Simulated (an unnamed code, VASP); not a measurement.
# Cross-check of ZnS between VASP and the unnamed code, part 2 of 2

Wanted: the spread between two codes on one cell, functional and k mesh. The cell is taken from a series of runs on this material, whose earlier steps may have relaxed, scaled, displaced or heated it; both programs get it as it stands.

VASP 6.6.1 and the unnamed code.

So far: The starting structure; the unnamed code: dielectric response, PBE.

## Step 3: VASP: dielectric response, PBE

Level of this step: PBE; plane waves and PAW (Zn, S) (VASP).

The same cell, functional and mesh now go to VASP, with its own data sets.

Lines of VASP's logs that name or quote its potential files are left out.

The input, INCAR:

```
SYSTEM = ZnS
PREC = Accurate
ENCUT = 400
EDIFF = 1E-08
NELM = 120
ISMEAR = 0
SIGMA = 0.01
LREAL = .FALSE.
ALGO = Normal
GGA = PE
NBANDS = 15
LORBIT = 11
LWAVE = .FALSE.
LCHARG = .FALSE.
ISIF = 2
LEPSILON = .TRUE.
LASPH = .TRUE.
GGA_COMPAT = .FALSE.
EFERMI = MIDGAP
KPAR = 2
```

The input, POSCAR:

```
ZnS
1.0
    0.0000000000      2.7020000000      2.7020000000
    2.7020000000      0.0000000000      2.7020000000
    2.7020000000      2.7020000000      0.0000000000
Zn S
1 1
Direct
    0.7500000000      0.7500000000      0.7500000000
    0.0000000000      0.0000000000      0.0000000000
```

The input, KPOINTS:

```
Automatic mesh
0
Gamma
7 7 7
0 0 0
```

The projector-augmented-wave data sets are Zn and S (PBE family, release 64).

Launch:

```bash
mpirun -np 2 vasp_std
```

Numbers of over 12 decimals in the logs are rounded to 6 here.

The log of the run:

```text
[banner, memory and clock lines left out]
running    2 mpi-ranks, on    1 nodes
 distrk:  each k-point on    1 cores,    2 groups
 distr:  one band on    1 cores,    1 groups

 POSCAR found type information on POSCAR ZnS
 POSCAR found :  2 types and       2 ions
 LDA part: xc-table for (Slater+PW92), standard interpolation
 POSCAR, INCAR and KPOINTS ok, starting setup
 FFT: planning ... GRIDC
 FFT: planning ... GRID_SOFT
 FFT: planning ... GRID
 WAVECAR not read
 entering main loop
       N       E                     dE             d eps       ncg     rms          rms(c)
DAV:   1     0.719274611019E+02    0.71927E+02   -0.73767E+03   600   0.118E+03
DAV:   2    -0.265895647484E+01   -0.74586E+02   -0.70645E+02   691   0.234E+02
DAV:   3    -0.722826434243E+01   -0.45693E+01   -0.45450E+01   712   0.579E+01
DAV:   4    -0.727214568073E+01   -0.43881E-01   -0.43872E-01   726   0.590E+00
DAV:   5    -0.727265389423E+01   -0.50821E-03   -0.50820E-03   747   0.612E-01    0.686E+00
DAV:   6    -0.686489394423E+01    0.40776E+00   -0.78531E-01   890   0.318E+01    0.535E+00
DAV:   7    -0.684519532104E+01    0.19699E-01   -0.26716E-01   684   0.482E+00    0.274E+00
DAV:   8    -0.684454933143E+01    0.64599E-03   -0.53840E-03   694   0.858E-01    0.737E-01
DAV:   9    -0.684480954517E+01   -0.26021E-03   -0.12686E-03   754   0.293E-01    0.947E-02
DAV:  10    -0.684497705472E+01   -0.16751E-03   -0.20840E-04   650   0.132E-01    0.431E-02
DAV:  11    -0.684497276544E+01    0.42893E-05   -0.29858E-05   747   0.753E-02    0.716E-03
DAV:  12    -0.684497355557E+01   -0.79013E-06   -0.37946E-06   762   0.229E-02    0.420E-03
DAV:  13    -0.684497354523E+01    0.10341E-07   -0.75634E-07   657   0.918E-03    0.250E-03
DAV:  14    -0.684497354357E+01    0.16623E-08   -0.64523E-08   754   0.212E-03
   1 F= -.68449735E+01 E0= -.68449735E+01  d E =0.000000E+00
 Linear response reoptimize wavefunctions to high precision
DAV:   1    -0.684497354917E+01   -0.55973E-08   -0.24612E-09   596   0.140E-03
DAV:   2    -0.684497354924E+01   -0.77989E-10   -0.78946E-10   356   0.211E-04
 Linear response G [H, r] |phi>, progress :
  Direction:   1
       N       E                     dE             d eps       ncg     rms
RMM:   1    -0.519274075221E+02   -0.51927E+02    0.10109E+02  1027   0.693E+01
RMM:   2    -0.509560446599E+02    0.97136E+00   -0.98774E+00  1037   0.247E+01
RMM:   3    -0.511184729372E+02   -0.16243E+00   -0.56958E-01  1113   0.564E+00
RMM:   4    -0.511248151358E+02   -0.63422E-02   -0.25974E-02  1149   0.112E+00
RMM:   5    -0.511242642777E+02    0.55086E-03    0.24502E-04  1170   0.263E-01
RMM:   6    -0.511245876765E+02   -0.32340E-03   -0.89493E-04  1188   0.693E-02
RMM:   7    -0.511244963668E+02    0.91310E-04    0.13850E-04  1202   0.199E-02
RMM:   8    -0.511245196451E+02   -0.23278E-04   -0.76553E-05  1203   0.712E-03
RMM:   9    -0.511245122065E+02    0.74385E-05    0.50512E-05  1134   0.297E-03
RMM:  10    -0.511245135293E+02   -0.13227E-05    0.22507E-06   946   0.195E-03
RMM:  11    -0.511245136387E+02   -0.10941E-06    0.10355E-04   851   0.145E-03
RMM:  12    -0.511245141062E+02   -0.46751E-06   -0.86334E-05   733   0.134E-03
RMM:  13    -0.511245132487E+02    0.85748E-06    0.73491E-05   693   0.121E-03
RMM:  14    -0.511245145596E+02   -0.13109E-05    0.16426E-05   655   0.124E-03
RMM:  15    -0.511245132929E+02    0.12667E-05    0.97386E-05   630   0.120E-03
RMM:  16    -0.511245145590E+02   -0.12661E-05   -0.67936E-05   620   0.121E-03
 Linear response G [H, r] |phi>, progress :
  Direction:   2
       N       E                     dE             d eps       ncg     rms
RMM:   1    -0.527724816030E+02   -0.52772E+02    0.75495E+01  1026   0.678E+01
RMM:   2    -0.520890937177E+02    0.68339E+00   -0.86525E+00  1028   0.236E+01
RMM:   3    -0.522225736449E+02   -0.13348E+00   -0.48995E-01  1109   0.524E+00
RMM:   4    -0.522286526886E+02   -0.60790E-02   -0.23284E-02  1155   0.105E+00
RMM:   5    -0.522280756640E+02    0.57702E-03    0.35975E-04  1176   0.256E-01
RMM:   6    -0.522284069294E+02   -0.33127E-03   -0.93919E-04  1191   0.699E-02
RMM:   7    -0.522283100406E+02    0.96889E-04    0.15342E-04  1205   0.225E-02
RMM:   8    -0.522283326265E+02   -0.22586E-04    0.22723E-04  1205   0.927E-03
RMM:   9    -0.522283288990E+02    0.37275E-05   -0.58656E-04  1126   0.538E-03
RMM:  10    -0.522283316656E+02   -0.27666E-05    0.10959E-04   965   0.411E-03
RMM:  11    -0.522283303736E+02    0.12920E-05   -0.41790E-04   853   0.379E-03
RMM:  12    -0.522283315341E+02   -0.11605E-05    0.63044E-04   762   0.353E-03
RMM:  13    -0.522283304294E+02    0.11046E-05   -0.33455E-05   726   0.345E-03
RMM:  14    -0.522283312945E+02   -0.86508E-06    0.71613E-04   689   0.345E-03
 Linear response G [H, r] |phi>, progress :
  Direction:   3
       N       E                     dE             d eps       ncg     rms
RMM:   1    -0.390980705376E+02   -0.39098E+02    0.23663E+02   955   0.755E+01
RMM:   2    -0.417039514931E+02   -0.26059E+01   -0.96268E+00  1045   0.247E+01
RMM:   3    -0.418913629858E+02   -0.18741E+00   -0.56182E-01  1084   0.563E+00
RMM:   4    -0.418947603172E+02   -0.33973E-02   -0.57218E-03  1121   0.119E+00
RMM:   5    -0.418967097461E+02   -0.19494E-02   -0.30171E-03  1160   0.308E-01
RMM:   6    -0.418967272968E+02   -0.17551E-04   -0.79737E-05  1172   0.890E-02
[...]
Linear response to external field (no local field effect), progress :
  Direction:   2
       N       E                     dE             d eps       ncg     rms          rms(c)
RMM:   1    -0.677054292768E+00   -0.67705E+00   -0.27145E+00   827   0.384E+00
RMM:   2    -0.715673930115E+00   -0.38620E-01   -0.16058E-02  1072   0.858E-01
RMM:   3    -0.715998317376E+00   -0.32439E-03   -0.46546E-04  1082   0.147E-01
RMM:   4    -0.716008624804E+00   -0.10307E-04   -0.46638E-05  1091   0.299E-02
RMM:   5    -0.716009209578E+00   -0.58477E-06   -0.63006E-06  1095   0.801E-03
RMM:   6    -0.716009349695E+00   -0.14012E-06   -0.98008E-07  1096   0.249E-03
RMM:   7    -0.716009392009E+00   -0.42315E-07   -0.15887E-07   992   0.880E-04
RMM:   8    -0.716009391580E+00    0.42948E-09    0.62829E-08   736   0.345E-04
 change of polarisation eV/A/(eV/A) component  2 :     0.605     1.432    -0.205
 dielectric tensor                  component  2 :     2.773     7.568    -0.941
 Linear response to external field (no local field effect), progress :
  Direction:   3
       N       E                     dE             d eps       ncg     rms          rms(c)
RMM:   1    -0.355480103519E+00   -0.35548E+00   -0.12709E+00   829   0.340E+00
RMM:   2    -0.382378080225E+00   -0.26898E-01   -0.13424E-02  1091   0.728E-01
RMM:   3    -0.382649666532E+00   -0.27159E-03   -0.35283E-04  1066   0.121E-01
RMM:   4    -0.382660713828E+00   -0.11047E-04   -0.41316E-05  1066   0.209E-02
RMM:   5    -0.382661318736E+00   -0.60491E-06   -0.59419E-06  1108   0.495E-03
RMM:   6    -0.382661498177E+00   -0.17944E-06   -0.10446E-06  1077   0.133E-03
RMM:   7    -0.382661538827E+00   -0.40650E-07   -0.23226E-07   945   0.440E-04
RMM:   8    -0.382661540803E+00   -0.19757E-08   -0.11544E-08   689   0.172E-04
 change of polarisation eV/A/(eV/A) component  3 :     0.161    -0.205     0.765
 dielectric tensor                  component  3 :     0.740    -0.940     4.510
 Linear response to external field, progress :
  Direction:   1
       N       E                     dE             d eps       ncg     rms          rms(c)
RMM:   1    -0.564960428653E+00   -0.56496E+00   -0.22232E+00  2595   0.370E+00
RMM:   2    -0.597375069809E+00   -0.32415E-01   -0.15350E-02  3465   0.818E-01    0.147E+00
RMM:   3    -0.568242446797E+00    0.29133E-01   -0.27391E-02  3354   0.866E-01    0.797E-01
RMM:   4    -0.584213727330E+00   -0.15971E-01   -0.18949E-02  3404   0.739E-01    0.223E-01
RMM:   5    -0.599740941516E+00   -0.15527E-01   -0.13184E-03  3281   0.219E-01    0.542E-02
RMM:   6    -0.600084030530E+00   -0.34309E-03   -0.22538E-04  3501   0.704E-02    0.258E-02
RMM:   7    -0.601356809269E+00   -0.12728E-02   -0.41805E-05  3360   0.311E-02    0.319E-03
RMM:   8    -0.601411986914E+00   -0.55178E-04   -0.29001E-06  3541   0.642E-03    0.172E-03
RMM:   9    -0.601398192792E+00    0.13794E-04   -0.16665E-06  3508   0.224E-03    0.576E-04
RMM:  10    -0.601405457033E+00   -0.72642E-05    0.22073E-07  3617   0.475E-04    0.239E-04
RMM:  11    -0.601402619479E+00    0.28376E-05   -0.58712E-08  3285   0.338E-04    0.172E-05
RMM:  12    -0.601402143808E+00    0.47567E-06    0.27669E-07  2560   0.760E-05    0.114E-05
RMM:  13    -0.601402263818E+00   -0.12001E-06    0.14470E-07  1665   0.418E-05    0.272E-06
 change of polarisation eV/A/(eV/A) component  1 :     1.112     0.283     0.135
 dielectric tensor                  component  1 :     6.101     1.300     0.619
 Linear response to external field, progress :
  Direction:   2
       N       E                     dE             d eps       ncg     rms          rms(c)
RMM:   1    -0.565157478890E+00   -0.56516E+00   -0.22252E+00  2594   0.370E+00
RMM:   2    -0.597368802220E+00   -0.32211E-01   -0.15340E-02  3470   0.817E-01    0.147E+00
RMM:   3    -0.568238258311E+00    0.29131E-01   -0.27384E-02  3352   0.866E-01    0.797E-01
RMM:   4    -0.584210015844E+00   -0.15972E-01   -0.18947E-02  3405   0.739E-01    0.223E-01
RMM:   5    -0.599739121068E+00   -0.15529E-01   -0.13331E-03  3285   0.219E-01    0.542E-02
RMM:   6    -0.600080708100E+00   -0.34159E-03   -0.22759E-04  3507   0.704E-02    0.258E-02
RMM:   7    -0.601353991083E+00   -0.12733E-02   -0.44080E-05  3362   0.311E-02    0.319E-03
RMM:   8    -0.601408688434E+00   -0.54697E-04   -0.37474E-06  3544   0.642E-03    0.172E-03
RMM:   9    -0.601394975304E+00    0.13713E-04   -0.20871E-06  3503   0.224E-03    0.576E-04
RMM:  10    -0.601402278881E+00   -0.73036E-05   -0.45126E-07  3620   0.474E-04    0.238E-04
RMM:  11    -0.601399372819E+00    0.29061E-05   -0.77612E-07  3287   0.340E-04    0.177E-05
RMM:  12    -0.601398928804E+00    0.44401E-06   -0.42411E-07  2576   0.758E-05    0.114E-05
RMM:  13    -0.601399040406E+00   -0.11160E-06   -0.42327E-07  1647   0.417E-05    0.260E-06
 change of polarisation eV/A/(eV/A) component  2 :     0.281     1.112     0.098
 dielectric tensor                  component  2 :     1.291     6.101     0.449
 Linear response to external field, progress :
  Direction:   3
       N       E                     dE             d eps       ncg     rms          rms(c)
RMM:   1    -0.565054536144E+00   -0.56505E+00   -0.22242E+00  2593   0.370E+00
RMM:   2    -0.597346719023E+00   -0.32292E-01   -0.15332E-02  3466   0.818E-01    0.147E+00
RMM:   3    -0.568237845096E+00    0.29109E-01   -0.27402E-02  3354   0.867E-01    0.797E-01
RMM:   4    -0.584212636782E+00   -0.15975E-01   -0.18963E-02  3404   0.739E-01    0.223E-01
RMM:   5    -0.599740637537E+00   -0.15528E-01   -0.13377E-03  3283   0.219E-01    0.542E-02
RMM:   6    -0.600080260816E+00   -0.33962E-03   -0.22839E-04  3501   0.705E-02    0.258E-02
RMM:   7    -0.601354068385E+00   -0.12738E-02   -0.44126E-05  3358   0.311E-02    0.319E-03
RMM:   8    -0.601409116827E+00   -0.55048E-04   -0.36082E-06  3540   0.643E-03    0.171E-03
RMM:   9    -0.601395360168E+00    0.13757E-04   -0.18159E-06  3505   0.224E-03    0.576E-04
RMM:  10    -0.601402648787E+00   -0.72886E-05   -0.69565E-08  3618   0.475E-04    0.239E-04
RMM:  11    -0.601399765641E+00    0.28831E-05   -0.33661E-08  3303   0.338E-04    0.174E-05
RMM:  12    -0.601399331237E+00    0.43440E-06    0.27559E-07  2565   0.756E-05    0.116E-05
RMM:  13    -0.601399430792E+00   -0.99555E-07    0.64325E-09  1657   0.415E-05    0.264E-06
 change of polarisation eV/A/(eV/A) component  3 :     0.214     0.205     1.112
 dielectric tensor                  component  3 :     0.980     0.939     6.101
 Born effective charges drift removed
```

Parts of OUTCAR (step 3):

```text
ion  position               nearest neighbor table
   1  0.750  0.750  0.750-   2 2.34   2 2.34   2 2.34   2 2.34
   2  0.000  0.000  0.000-   1 2.34   1 2.34   1 2.34   1 2.34

  LATTYP: Found a face centered cubic cell.
 ALAT       =     5.4040000000

 Subroutine GETGRP returns: Found 24 space group operations
 (whereof 24 operations were pure point group operations)

The static configuration has the point symmetry T_d .

 Found     20 irreducible k-points:

   k-points           NKPTS =     20   k-points in BZ     NKDIM =     20   number of bands    NBANDS=     15

   dimension x,y,z NGX =    28 NGY =   28 NGZ =   28
   dimension x,y,z NGXF=    56 NGYF=   56 NGZF=   56

   ENCUT  =  400.0 eV  29.40 Ry    5.42 a.u.   6.23  6.23  6.23*2*pi/ulx,y,z

   NELECT =      18.0000    total number of electrons

 k-points in reciprocal lattice and weights: Automatic mesh
   0.00000000  0.00000000  0.00000000       0.003
   0.14285714  0.00000000  0.00000000       0.023
   0.28571429  0.00000000  0.00000000       0.023
   0.42857143  0.00000000  0.00000000       0.023
   0.14285714  0.14285714  0.00000000       0.017
   0.28571429  0.14285714  0.00000000       0.070
   0.42857143  0.14285714  0.00000000       0.070
  -0.42857143  0.14285714  0.00000000       0.070
  -0.28571429  0.14285714  0.00000000       0.070
[...]
-0.42857143  0.42857143  0.14285714       0.070
  -0.28571429  0.42857143  0.14285714       0.070

 average (electrostatic) potential at core
       1 -36.2531       2 -88.5756

  Total        0.3779829      0.3779829      0.3779829      0.0000000      0.0000000      0.0000000
  in kB       15.3495868     15.3495868     15.3495868      0.0000000      0.0000000      0.0000000
  external PRESSURE =      15.3495868 kB  Pullay stress =       0.0000000 kB

  energy-cutoff  :      400.00
  volume of cell :       39.45
      direct lattice vectors                 reciprocal lattice vectors
     0.000000000  2.702000000  2.702000000    -0.185048113  0.185048113  0.185048113
     2.702000000  0.000000000  2.702000000     0.185048113 -0.185048113  0.185048113
     2.702000000  2.702000000  0.000000000     0.185048113  0.185048113 -0.185048113

 POSITION                                       TOTAL-FORCE (eV/Angst)
 -----------------------------------------------------------------------------------
      4.05300      4.05300      4.05300        -0.000000     -0.000000     -0.000000
      0.00000      0.00000      0.00000         0.000000      0.000000      0.000000
 -----------------------------------------------------------------------------------
    total drift:                                0.000000      0.000000      0.000000

 MACROSCOPIC STATIC DIELECTRIC TENSOR (including local field effects in DFT)
 ------------------------------------------------------
           6.100741     0.000000     0.000000
           0.000000     6.100741    -0.000000
           0.000000    -0.000000     6.100741
 ------------------------------------------------------

 PIEZOELECTRIC TENSOR (including local field effects)  for field in x, y, z        (C/m^2)
          XX          YY          ZZ          XY          YZ          ZX
  --------------------------------------------------------------------------------
  x     0.00000     0.00000    -0.00000     0.00000    -0.68606     0.00000
  y    -0.00000     0.00000     0.00000     0.00000     0.00000    -0.68606
  z     0.00000     0.00000     0.00000    -0.68606     0.00000     0.00000

 BORN EFFECTIVE CHARGES (including local field effects) (in |e|, cummulative output)
 ---------------------------------------------------------------------------------
 ion    1
    1     2.02950     0.00000     0.00000
    2     0.00000     2.02950     0.00000
    3     0.00000     0.00000     2.02950
 ion    2
    1    -2.02950     0.00000    -0.00000
    2     0.00000    -2.02950     0.00000
    3    -0.00000     0.00000    -2.02950
```

The dielectric response converges more slowly with the mesh than energies do, so tensor and charges may still move on a finer one.

## Step 4: Comparison

Known differences besides the potentials themselves: fixed occupations in the unnamed code, narrow Gaussian smearing in VASP; VASP's response is taken on the typed mesh, the unnamed code refines its own for the field response alone; the cutoff is 420 eV in the unnamed code and 400 eV in VASP. Total energies have different zeros and are not compared.

Both answers:

```
quantity  unnamed  VASP  difference
   ε∞ xx    5.93  6.10     -2.75 %
   ε∞ yy    5.93  6.10     -2.75 %
   ε∞ zz    5.93  6.10     -2.75 %
```

## Step 5: Results

```json
{"difference in ε∞ xx (dielectric response, PBE)": "-2.7 %"}
```

**Reading.** The difference in ε∞ xx is -2.7 % (dielectric response, PBE), within the 5 % picked in this series as the mark of a large difference. How closely two codes agree says nothing of how well the functional describes the real material.

[Lines on the potential files, build, host, timing and source positions are cut from VASP's logs without a mark.]

[Logs are printed without paths, hosts, clocks, repeated set-up lines and the standing remarks that a program may print on its own settings, such as how far it seeks lower states.]

[Hosts, paths, dates, database ids (printed as entryN), source tags and the programs' standing remarks are cut or masked in the printed files.]

[VASP runs that did not converge can be left out without a line of their own.]
